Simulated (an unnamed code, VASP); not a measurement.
# CdI2: VASP beside the unnamed code

Aim: how closely do two programs agree when they are given the same cell, functional and k mesh? The structure shown is the end of the VASP relaxation below.

Main program and level: unnamed code; plane waves, with VASP 6.6.1 beside it; single point at PBEsol and band structure at PBEsol.

**1. The starting structure**

The cell holds 3 atoms: 2 I and 1 Cd. Cell: a = 4.346 Å, b = 4.346 Å, c = 18.444 Å, α = 90.0°, β = 90.0°, γ = 120.0°. It derives from CdI2. As first built, before any earlier steps moved the atoms (in the runner's words): kind sheets cut from a layered crystal; sheets 1. Vacuum lies along c.

**2. VASP: relaxation, PBEsol**

This run makes the geometry at which the two programs are then compared.

Lines of VASP's logs that name or quote its potential files are left out.

Contents of INCAR:

```
SYSTEM = CdI2
PREC = Normal
ENCUT = 300
EDIFF = 1E-05
NELM = 120
ISMEAR = 0
SIGMA = 0.05
LREAL = .FALSE.
ALGO = Fast
GGA = PS
NBANDS = 19
LORBIT = 11
LWAVE = .FALSE.
LCHARG = .FALSE.
KPAR = 2
IBRION = 2
NSW = 40
ISIF = 2
EDIFFG = -0.03
POTIM = 0.4
MAXMIX = 40
IDIPOL = 3
LDIPOL = .TRUE.
DIPOL = 0.5 0.5 0.5
```

Contents of POSCAR:

```
CdI2
1.0
    4.3463284610      0.0000000000      0.0000000000
   -2.1731642310      3.7640308610      0.0000000000
    0.0000000000      0.0000000000     18.4438929012
I Cd
2 1
Direct
    0.3333333330      0.6666666670      0.5933613340
    0.6666666670      0.3333333330      0.4066386660
    0.0000000000      0.0000000000      0.4999806570
```

Contents of KPOINTS:

```
Automatic mesh
0
Gamma
6 6 1
0 0 0
```

PAW data sets: I and Cd (PBE family, release 64).

Command:

```bash
> mpirun -np 2 vasp_std
```

Numbers of over 12 decimals in the logs are rounded to 6 here.

The log of the run:

```text
[banner, memory and clock lines left out]
running    2 mpi-ranks, on    1 nodes
 distrk:  each k-point on    1 cores,    2 groups
 distr:  one band on    1 cores,    1 groups

 POSCAR found type information on POSCAR I Cd
 POSCAR found :  2 types and       3 ions
|                                                                             |
|               ----> ADVICE to this user running VASP <----                  |
|                                                                             |
|     You enforced a specific xc type in the INCAR file but a different       |
|     [... a line on the potential file left out ...]
|     I HOPE YOU KNOW WHAT YOU ARE DOING!                                     |
|                                                                             |

 LDA part: xc-table for (Slater+PW92), standard interpolation
 POSCAR, INCAR and KPOINTS ok, starting setup
 FFT: planning ... GRIDC
 FFT: planning ... GRID_SOFT
 FFT: planning ... GRID
 WAVECAR not read
 entering main loop
       N       E                     dE             d eps       ncg     rms          rms(c)
DAV:   1     0.164086718178E+03    0.16409E+03   -0.70783E+03   269   0.663E+02
DAV:   2     0.659885541599E+01   -0.15749E+03   -0.15391E+03   378   0.181E+02
DAV:   3    -0.633103322024E+01   -0.12930E+02   -0.12895E+02   313   0.631E+01
DAV:   4    -0.666452013119E+01   -0.33349E+00   -0.33341E+00   374   0.974E+00
DAV:   5    -0.666704292112E+01   -0.25228E-02   -0.25228E-02   350   0.897E-01    0.555E+00
RMM:   6    -0.633293002456E+01    0.33411E+00   -0.58985E-01   266   0.436E+00    0.473E+00
RMM:   7    -0.629994277408E+01    0.32987E-01   -0.17669E-01   266   0.180E+00    0.180E+00
RMM:   8    -0.629667498212E+01    0.32678E-02   -0.11983E-02   266   0.858E-01    0.299E-01
RMM:   9    -0.629667842416E+01   -0.34420E-05   -0.16616E-03   266   0.257E-01    0.102E-01
RMM:  10    -0.629678563133E+01   -0.10721E-03   -0.28650E-04   274   0.102E-01    0.234E-02
RMM:  11    -0.629686210049E+01   -0.76469E-04   -0.53691E-05   228   0.487E-02    0.119E-02
RMM:  12    -0.629691174973E+01   -0.49649E-04   -0.13617E-05   184   0.225E-02    0.966E-03
RMM:  13    -0.629695511466E+01   -0.43365E-04   -0.49226E-06   176   0.120E-02    0.562E-03
RMM:  14    -0.629696410762E+01   -0.89930E-05   -0.14115E-06   135   0.670E-03
   1 F= -.62969641E+01 E0= -.62969641E+01  d E =-.629696E+01
[...]
2 F= -.63041170E+01 E0= -.63041170E+01  d E =-.715286E-02
[...]
3 F= -.63151098E+01 E0= -.63151098E+01  d E =-.181457E-01
[...]
4 F= -.63177538E+01 E0= -.63177538E+01  d E =-.207897E-01
 curvature:  -1.64 expect dE=-0.127E-02 dE for cont linesearch -0.127E-02
 ZBRENT: bracketing found
 ZBRENT: interpolating
 opt :   5.7000  next Energy=    -6.319926 (dE=-0.230E-01)
 bond charge predicted
       N       E                     dE             d eps       ncg     rms          rms(c)
DAV:   1    -0.631731046729E+01    0.44276E-03   -0.71588E-01   266   0.335E+00    0.362E-01
RMM:   2    -0.631959776066E+01   -0.22873E-02   -0.24540E-02   266   0.766E-01    0.979E-02
RMM:   3    -0.631982913363E+01   -0.23137E-03   -0.25998E-03   251   0.306E-01    0.478E-02
RMM:   4    -0.631988380455E+01   -0.54671E-04   -0.56180E-04   237   0.150E-01    0.448E-02
RMM:   5    -0.631988708666E+01   -0.32821E-05   -0.11870E-04   233   0.697E-02    0.291E-02
RMM:   6    -0.631988611745E+01    0.96921E-06   -0.23615E-05   180   0.305E-02
   5 F= -.63198861E+01 E0= -.63198861E+01  d E =-.229220E-01
 curvature:  -2.80 expect dE=-0.223E-05 dE for cont linesearch -0.194E-05
 trial: gam=-0.00937 g(F)=  0.797E-06 g(S)=  0.000E+00 ort = 0.732E-04 (trialstep = 0.194E+01)
 search vector abs. value=  0.104E-06
 reached required accuracy - stopping structural energy minimisation
```

From OUTCAR (step 2):

```text
ion  position               nearest neighbor table
   1  0.333  0.667  0.593-   3 3.04   3 3.04   3 3.04
   2  0.667  0.333  0.407-   3 3.04   3 3.04   3 3.04
   3  0.000  0.000  0.500-   2 3.04   2 3.04   2 3.04   1 3.04   1 3.04   1 3.04

  LATTYP: Found a hexagonal cell.
 ALAT       =     4.3463284610
 C/A-ratio  =     4.2435570774

 Subroutine GETGRP returns: Found  6 space group operations
 (whereof  6 operations were pure point group operations)

The static configuration has the point symmetry C_3v.

 Found      7 irreducible k-points:

   k-points           NKPTS =      7   k-points in BZ     NKDIM =      7   number of bands    NBANDS=     19

   dimension x,y,z NGX =    18 NGY =   18 NGZ =   80
   dimension x,y,z NGXF=    36 NGYF=   36 NGZF=  160

   ENCUT  =  300.0 eV  22.05 Ry    4.70 a.u.   6.14  6.14 26.05*2*pi/ulx,y,z

   NELECT =      26.0000    total number of electrons

 k-points in reciprocal lattice and weights: Automatic mesh
   0.00000000  0.00000000  0.00000000       0.028
   0.16666667 -0.00000000  0.00000000       0.167
   0.33333333 -0.00000000  0.00000000       0.167
   0.50000000 -0.00000000  0.00000000       0.083
   0.16666667  0.16666667  0.00000000       0.167
   0.33333333  0.16666667  0.00000000       0.333
   0.33333333  0.33333333  0.00000000       0.056

 dipolmoment           0.000000      0.000000     -0.000103 electrons x Angstroem

 average (electrostatic) potential at core
       1 -97.9924       2 -97.9911       3 -43.9027

 E-fermi :  -3.3484

 k-point     1 :       0.0000    0.0000    0.0000
  band No.  band energies     occupation
    ...
      9      -4.1282      2.00000
     10      -3.8743      2.00000
     11      -3.8743      2.00000
     12      -3.6049      2.00000
     13      -3.6049      2.00000
     14      -0.7925      0.00000
     15       0.7883      0.00000
     16       2.5337      0.00000
     17       2.5372      0.00000
     18       2.5373      0.00000
    ...

 k-point     2 :       0.1667   -0.0000    0.0000
  band No.  band energies     occupation
    ...
      9      -4.7893      2.00000
     10      -4.2285      2.00000
     11      -4.1802      2.00000
     12      -4.0289      2.00000
     13      -3.5696      2.00000
     14      -0.2988      0.00000
     15       1.4463      0.00000
     16       2.1986      0.00000
     17       2.7717      0.00000
     18       2.9569      0.00000
    ...

 k-point     3 :       0.3333   -0.0000    0.0000
  band No.  band energies     occupation
    ...
      9      -5.8462      2.00000
     10      -4.8103      2.00000
     11      -4.7226      2.00000
     12      -3.8864      2.00000
     13      -3.6457      2.00000
     14      -0.6733      0.00000
     15       1.6422      0.00000
     16       2.7960      0.00000
     17       3.4111      0.00000
     18       3.4794      0.00000
    ...

  Total       -0.9378751     -0.9378751      0.0094211      0.0000000     -0.0000000      0.0000000
  in kB       -4.9799761     -4.9799761      0.0500247      0.0000000     -0.0000000      0.0000000
  external PRESSURE =      -3.3033091 kB  Pullay stress =       0.0000000 kB

  energy-cutoff  :      300.00
  volume of cell :      301.74
      direct lattice vectors                 reciprocal lattice vectors
     4.346328461  0.000000000  0.000000000     0.230079252  0.132836318  0.000000000
    -2.173164231  3.764030861  0.000000000     0.000000000  0.265672636  0.000000000
     0.000000000  0.000000000 18.443892901     0.000000000  0.000000000  0.054218489

 POSITION                                       TOTAL-FORCE (eV/Angst)
 -----------------------------------------------------------------------------------
     -0.00000      2.50935     10.87409        -0.000000     -0.000000     -0.002343
      2.17316      1.25468      7.56937        -0.000000     -0.000000      0.003663
     -0.00000      0.00000      9.22202         0.000000      0.000000     -0.001320
 -----------------------------------------------------------------------------------
    total drift:                               -0.000000      0.000000      0.000301

  FREE ENERGIE OF THE ION-ELECTRON SYSTEM (eV)
  ---------------------------------------------------
  free  energy   TOTEN  =        -6.3198861175 eV

  energy  without entropy=       -6.3198861174  energy(sigma->0) =       -6.31988612

 reached required accuracy - stopping structural energy minimisation

 vacuum level on the upper side and lower side of the slab         2.860         2.861

 total charge
# of ion       s       p       d       tot
------------------------------------------
    1        1.512   2.758   0.013   4.282
    2        1.512   2.758   0.013   4.282
    3        0.385   0.238   9.543  10.167
--------------------------------------------------
tot          3.409   5.753   9.569  18.730

[... 3 further parts left out ...]
```

CONTCAR:

```
CdI2
   1.00000000000000
     4.3463284609999997    0.0000000000000000    0.0000000000000000
    -2.1731642309999999    3.7640308610000002    0.0000000000000000
     0.0000000000000000    0.0000000000000000   18.4438929012000017
  I               Cd
     2     1
Direct
     0.3333333329999988    0.6666666670000012    0.5895768949478554
     0.6666666670000012    0.3333333329999988    0.4104000061644017
     0.0000000000000000    0.0000000000000000    0.5000037558877448
```

The run keeps the 6 symmetry operations of its start, so it cannot find a distortion of lower symmetry.

**3. The unnamed code: single point, PBEsol**

The unnamed code runs on its default PAW (the set named soft_2) files.

The same cell, functional, mesh and smearing now go to the unnamed code, which takes its cutoff from its data sets.

Contents of input.yaml:

```yaml
crystal:
  lattice:
    - [4.34632846, 0.0, 0.0]
    - [-2.17316423, 3.76403086, 0.0]
    - [0.0, 0.0, 18.4438929]
  atoms:
    - { symbol: I, position: [0.33333333, 0.66666667, 0.58957689] }
    - { symbol: I, position: [0.66666667, 0.33333333, 0.41040001] }
    - { symbol: Cd, position: [0.0, 0.0, 0.50000376] }
hamiltonian:
  xc: pbesol
  pseudopotentials: { kind: paw }
kpoints:
  mp_grid: { grid: [6, 6, 1] }
scf:
  occupations: { method: gaussian, width: 0.05 }
  n_extra_bands: 4
efield:
  axis: 3
  dipole_correction: true
  ramp_width: 0.04
output:
  forces: true
  eigenvalues: true
  write_density: true
  write_potential: true
  elf: true
  volumetric_format: npy
```

Command:

```bash
> dft run input.yaml --threads 2 --pin off --max-ram 4608MiB --backend cpu --events-out ev --progress --plain --runs-dir out
```

The log of the run:

```text
scf.n_extra_bands = 4 over 27 filled bands (N_el = 54.0): the run solves 31 bands
Engine: dft, aarch64-unknown-linux-gnu
Pseudopotentials: kind: paw
Pseudopotential: I, paw, valence charge 17, recommended cutoff 420 eV (normal), I.paw
Pseudopotential: Cd, paw, valence charge 20, recommended cutoff 420 eV (normal), Cd.paw
Functional definition: PBEsol
  exchange = pbesol_x
  correlation = pbesol_c
Crystal: 3 atoms, lattice volume = 301.737 Å³
Basis set: ecut = 420 eV, 5935 PW (Γ), exchange–correlation on 60×60×250 points (8 copies of the dense FFT grid, shifted against one another)
Bands: 31, of which v1, the nominal top of the filled ones, is band 27 counted from 1 (26 counted from 0)
Symmetry: 6 space group operations
Space group: P3m1 (ITA 156), of the structure as read, at distance tolerance 6.7e-5 Å
k-points: 7 of 36 (time reversal used)
Non-local potential: I, projectors of the file, l = 0: 2, l = 1: 2, l = 2: 2, l = 3: 2
Non-local potential: Cd, projectors of the file, l = 0: 3, l = 1: 2, l = 2: 2, l = 3: 1
PAW form: soft (Blöchl's): semilocal exchange-correlation on the pseudo side does not see the compensation charge
PAW frozen core: I, regenerated for the run's functional, and the local potential with it (the file was generated under x = pbe(κ = 0.804, μ = 0.219515), c = pbe(β = 0.066725))
PAW frozen core: Cd, regenerated for the run's functional, and the local potential with it (the file was generated under x = pbe(κ = 0.804, μ = 0.219515), c = pbe(β = 0.066725))
PAW one-centre angular grid: I, 590 points (default); XC on 64 Gauss nodes
PAW one-centre angular grid: Cd, 590 points (default); XC on 64 Gauss nodes
Initial density: superposition of atomic densities (neutral atoms: chi_scale 0, normalization atom), corrected by the library's trained network
Initial wavefunctions: pseudopotential atomic-orbital guess
Functional: x = pbesol(κ = 0.804, μ = 0.123457), c = pbesol(β = 0.046)
SCF iter   1: F=—  HF=-23050.270073 eV  |F-HF|=—  |Δ(HF+E_count)|=         —  Δρ=2.00e-3  dr2=1.66e-2  ethr=1.77e-3  p=0.000 e·Å  D=6.40e-5 V/Å  ΔV_dip=-0.00 eV  dr2_dipole=6.97e-8  V_vac-E_F(+/−)=5.34/5.34 eV  ⟨swp⟩=13.3  Hψ=1218  notcnv=0
efield: sawtooth ramp at fractional position 0.9800 (placed from the atoms, in the widest stretch of the axis that holds none; the zero of the levels goes with the place), width 0.0400; the density the first Hamiltonian is built on has a dipole p = 0.000 e·Å; the dipole correction subtracts the counter field D = 6.40e-5 V/Å, which shifts the + side's vacuum level by -0.00 eV against the − side's; the planar-averaged density in the ramp window peaks in size at 3.2e-5 e/Å³
preconditioner: auto → Resta (q_TF=auto, 2.048 Å⁻¹)  ε∞=2.1  [insulator: Δε(μ)=2.528 eV  Ē_g=10.576 eV  σ=0.050 eV  W_gap=1.00  n_scr=54 (ndim 8)  ℏωp=10.9 eV  f_vac=0.642  D(μ)=0.00/eV (n_scr^D=0)  ε∞_Penn≈2.1  vacuum switching on, ρ_ref=8.1e-3 e/Å³]
SCF iter   2: F=—  HF=-23050.265193 eV  |F-HF|=—  |Δ(HF+E_count)|=   4.88e-3  Δρ=7.23e-4  dr2=1.37e-3  ethr=3.07e-5  p=0.000 e·Å  D=1.36e-4 V/Å  ΔV_dip=-0.00 eV  dr2_dipole=1.90e-7  V_vac-E_F(+/−)=5.26/5.27 eV  ⟨swp⟩=2.9  Hψ=402  notcnv=0
SCF iter   3: F=—  HF=-23050.265432 eV  |F-HF|=—  |Δ(HF+E_count)|=   2.39e-4  Δρ=2.52e-4  dr2=1.43e-4  ethr=2.53e-6  p=-0.000 e·Å  D=-3.61e-5 V/Å  ΔV_dip=0.00 eV  dr2_dipole=3.05e-7  V_vac-E_F(+/−)=5.23/5.23 eV  ⟨swp⟩=3.3  Hψ=358  notcnv=0
SCF iter   4: F=—  HF=-23050.265546 eV  |F-HF|=—  |Δ(HF+E_count)|=   1.13e-4  Δρ=5.53e-5  dr2=1.25e-5  ethr=2.65e-7  p=0.000 e·Å  D=2.56e-4 V/Å  ΔV_dip=-0.00 eV  dr2_dipole=1.24e-6  V_vac-E_F(+/−)=5.21/5.22 eV  ⟨swp⟩=2.0  Hψ=268  notcnv=0
SCF iter   5: F=—  HF=-23050.265576 eV  |F-HF|=—  |Δ(HF+E_count)|=   3.03e-5  Δρ=1.95e-5  dr2=6.20e-6  ethr=2.31e-8  p=-0.000 e·Å  D=-1.86e-4 V/Å  ΔV_dip=0.00 eV  dr2_dipole=2.04e-6  V_vac-E_F(+/−)=5.21/5.21 eV  ⟨swp⟩=2.1  Hψ=313  notcnv=0
SCF iter   6: F=—  HF=-23050.265575 eV  |F-HF|=—  |Δ(HF+E_count)|=   6.66e-7  Δρ=8.99e-6  dr2=3.07e-7  ethr=1.15e-8  p=0.000 e·Å  D=9.86e-5 V/Å  ΔV_dip=-0.00 eV  dr2_dipole=3.98e-8  V_vac-E_F(+/−)=5.21/5.21 eV  ⟨swp⟩=2.0  Hψ=242  notcnv=0
SCF iter   7: F=-23050.265576 eV  HF=-23050.265576 eV  |F-HF|=4.65e-8  |Δ(HF+E_count)|=   6.31e-7  Δρ=2.81e-6  dr2=2.47e-8  ethr=1.85e-10  p=0.000 e·Å  D=6.27e-5 V/Å  ΔV_dip=-0.00 eV  dr2_dipole=2.38e-11  V_vac-E_F(+/−)=5.21/5.21 eV  ⟨swp⟩=16.3  Hψ=1714  notcnv=0
SCF 1 converged in 7 iterations: F = -23050.265576 eV  dr2 = 2.47e-8
  greatest PAW one-centre occupation: 1.000 electrons in one spin orbital (limit 2), on the Cd atom at site 2 (counted from 0), in its partial waves of l = 0
WARN: The output density's exchange-correlation potential varies sharply where the density is thin. Do not read a vacuum level from v_tot or v_xc, or from such a field of the output density. On a cell that repeats whose density bears no net charge and no dipole along the vacuum's axis use v_es (v_loc + v_h of the components); under efield.dipole_correction with no amplitude use v_es + v_field, which holds any externa [...]
SCF converged after 7 iterations
Free energy (F): -23050.265576 eV
Harris-Foulkes:  -23050.265576 eV  (|F-HF|=4.65e-8)
Internal energy: -23050.265576 eV  (E = F + TS)
E sigma→0 (E₀):  -23050.265576 eV
Fermi energy:    -0.798735 eV
Dipole field:    D = 0.000057 V/Å  (p = 0.000096 e·Å, saw-weighted, corrected)
Work function:   Φ+ = 5.2115 eV   Φ− = 5.2125 eV
Levels:          The Fermi level and band energies are counted from a zero that moves with the ramp; work functions are not
--- Per-component energies (eV) ---
  E_band       = -1693.476184
  E_kinetic    = 881.852117
  E_local      = -34325.064598  (includes V_loc(G=0)·N_el)
  E_nonlocal   = -140.168038
  E_hartree    = 16870.265884
  E_xc         = -428.051132
  E_vxc        = -475.518150  (∫ρ·V_xc dr)
  E_paw        = -13487.883365  (= ΣΔE_a)
  E_vpaw       = -1375.097306  (= ΣTr[D̂ρ^β])
  E_aug_tail   = 0.000062  (compensation charges beyond the density's cutoff)
  E_efield     = 0.000000  (sawtooth field / dipole correction)
  E_vefield    = -0.000000  (∫n·V_field dr)
  E_ewald      = 7577.617252
  E_core_change = 1.166244  (= ΣΔE_core)
  E_smearing   = -0.000000  (= −TS)
  E_closure    = -0.000000  (closes the sum)
  Σ components = -23050.265576   (vs F -23050.265576, Δ=0.00e0)
--- Forces (eV/Å), atoms counted from 1 ---
  atom   1  I     -0.00000000     0.00000000    -0.02877905
  atom   2  I      0.00000000    -0.00000000     0.03028029
  atom   3  Cd    -0.00000000     0.00000000    -0.00150463
  max |Σ_I F_I| component: 3.39e-6 eV/Å
--- Band table (eV; the first three rows and the last of 7) ---
  k-point 0: bands = [... 23 lower, -2.3844, -2.3844, -2.1109, -2.1109, 0.7153, 2.2889, 4.0533, 4.0533]
  k-point 1: bands = [... 23 lower, -2.7349, -2.6861, -2.5391, -2.0775, 1.2070, 2.9500, 3.7033, 4.2739]
  k-point 2: bands = [... 23 lower, -3.3165, -3.2268, -2.3944, -2.1527, 0.8329, 3.1453, 4.3055, 4.9285]
  k-point 6: bands = [... 23 lower, -4.2870, -3.8880, -2.4753, -2.4749, 1.2002, 4.3435, 4.3441, 5.5603]
```

It took 3.9 s on 2 threads of Arm Neoverse V1, shared host; peak memory 0.47 GiB; 7.5 s of CPU time.

The column dr2 measures how far the density is from self-consistency, as an energy; F and HF (Harris–Foulkes) agree once it is small.

**4. Side by side**

Known differences besides the potentials themselves: the data sets hold 54 valence electrons in the unnamed code (default PAW (the set named soft_2) files) and 26 in VASP; the cutoff is 420 eV in the unnamed code and 300 eV in VASP (PREC = Normal); the unnamed code makes its cores anew for this functional, VASP keeps those of its PBE data sets; VASP leaves aspherical gradient terms in its spheres out (LASPH is not set), the unnamed code keeps them. Total energies have different zeros and are not compared.

Both answers:

```
              quantity  unnamed  VASP  difference
gap on the k mesh (eV)   2.557  2.543      +0.014
```

At this near-relaxed geometry the largest component of a force difference is 27 meV/Å. A gap on the mesh is an upper bound, since the band edges may lie between its points. VASP's last cycles still show a density residual of 3e-03, so its state may not be settled.

**5. What the set-up changes**

Further runs change the set-up of one program: the unnamed code's method, potentials or start, or VASP's data sets, cutoff or form of LDA. The table gives the unnamed code less VASP for each quantity, since a change that brings one quantity closer may part another.

```
                                        run  r.m.s. force difference (meV/Å)  gap on the k mesh (eV)
                                   as above                               13                   0.014
                       cores kept as stored                               12                   0.015
   unnamed's larger PAW set (cutoff 620 eV)                               12                   0.014
norm-conserving potentials (cutoff 1388 eV)                               12                   0.012
```

Wall times of the further runs, in the table's order: the unnamed code 3.5 s, the unnamed code 6 s and the unnamed code 14 s, on 2 threads of Arm Neoverse V1, shared host.

[end of part 1 of 2]

[Lines on the potential files, build, host, timing and source positions are cut from VASP's logs without a mark.]

[Logs are printed without paths, hosts, clocks, repeated set-up lines and the standing remarks that a program may print on its own settings, such as how far it seeks lower states.]

[Hosts, paths, dates, database ids (printed as entryN), source tags and the programs' standing remarks are cut or masked in the printed files.]
